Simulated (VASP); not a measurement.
**NaB2Pt6 (a cell with a defect): single point with PBE**

The system is NaB2Pt6 (a cell with a defect).

```
B Pt Na
1.0
     2.74555    4.75542    0.00000
    -2.74555    4.75542    0.00000
     0.00000    0.00000    5.44853
B Pt Na
2 6 1
Direct
  0.33578 0.33007 0.49719
  0.66911 0.66340 0.49719
  0.50245 0.49673 0.24095
  0.50245 0.99673 0.24095
  0.00245 0.49673 0.24095
  0.00245 0.49673 0.76097
  0.50245 0.99673 0.76097
  0.50245 0.49673 0.76097
  0.00245 0.99673 0.66196
```

```yaml
Program: VASP 6.6.1
Task: single point
Functional: PBE
Potentials_or_basis: VASP PAW PBE potentials, release 64 (B, Pt, Na_pv)
Cutoff: 520 eV
k_mesh: 3 × 3 × 3
Occupations: gaussian, width 0.1 eV
Spin: no spin polarisation
```

```
Pressure               : 5.7 GPa
Largest force          : 0.533 eV/Å
Band gap on the k mesh : none (metal or under the smearing width)
```

Forces on the atoms (eV/Å):
```
B    0.000  0.000  0.032
B    0.000  0.000  0.032
Pt   0.000  0.000  0.064
Pt   0.000  0.000  0.064
Pt   0.000  0.000  0.064
Pt   0.000  0.000  0.092
Pt   0.000  0.000  0.092
Pt   0.000  0.000  0.092
Na   0.000  0.000 -0.533
```

Stress tensor (GPa, compression positive):
```
7.39 0.00 0.00
0.00 7.39 0.00
0.00 0.00 2.33
```

Levels at points of the mesh, in eV from the Fermi level:
```tsv
k point	band 34	band 35	band 36	band 37	band 38	band 39
(0.00, 0.00, 0.00)	0.18	0.18	0.39	0.51	0.51	0.78
```

Wall time 27 s on 1 thread of Intel(R) Xeon(R) 6975P-C (Granite Rapids), with other jobs on the host, peak memory 0.26 GiB.

Caveat: the k mesh is coarse (spacing up to 0.44 Å⁻¹), so the values aren't converged. Spin-orbit coupling is left out, which matters for the levels of Pt.
